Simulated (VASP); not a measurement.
Wanted: the native input for a VASP 6.6.1 run.

```yaml
Task: md scan
Functional: PBEsol
Potentials_or_basis: VASP PAW PBE potentials, release 64 (Na_pv, H)
Cutoff: 390 eV
k_mesh: 4 × 4 × 4
Occupations: gaussian, width 0.03 eV
Spin: no spin polarisation
Mode_name: optical mode at Gamma along x
Step_ang: 0.01
Start_ang: -0.04
Mode_mass_amu: 0.96566
Ladder: scan
Ladder_role: optimised
Further_INCAR_settings: ALGO = Normal; EDIFF = 0.001; ISYM = 0; IBRION = 0; POTIM = 1; NSW = 9
```

The structure of NaH lies in POSCAR:

```
NaH
1.0
    0.0000000000      2.4400000000      2.4400000000
    2.4400000000      0.0000000000      2.4400000000
    2.4400000000      2.4400000000      0.0000000000
Na H
1 1
Direct
    0.0003442943     -0.0003442943     -0.0003442943
    0.4921475730      0.5078524270      0.5078524270

    0.0004200390   0.0000000000   0.0000000000
   -0.0095799610   0.0000000000   0.0000000000
```

These files were run (other wordings do the same):

INCAR

```
  GGA = PS
  PREC = Accurate
  ENCUT = 390
  EDIFF = 0.001
  ALGO = Normal
  LREAL = False
  LASPH = True
  ISMEAR = 0
  SIGMA = 0.03
  ISYM = 0
  LWAVE = False
  LCHARG = False
  IBRION = 0
  SMASS = -2
  POTIM = 1
  NSW = 9
  NELMIN = 4
  KPAR = 2
```

KPOINTS

```
Automatic mesh
0
Gamma
  4 4 4
  0 0 0
```

Potentials or basis: VASP PAW PBE potentials, release 64 (Na_pv, H).

Launch:

```bash
$ cat potpaw_PBE.64/Na_pv/POTCAR potpaw_PBE.64/H/POTCAR > POTCAR
$ mpirun -np 2 vasp_std > vasp.out
```

Run time: 6.4 s on 2 MPI ranks on Intel(R) Xeon(R) Platinum 8375C CPU @ 2.90GHz (Ice Lake) (shared host), peak memory 0.13 GiB a rank.
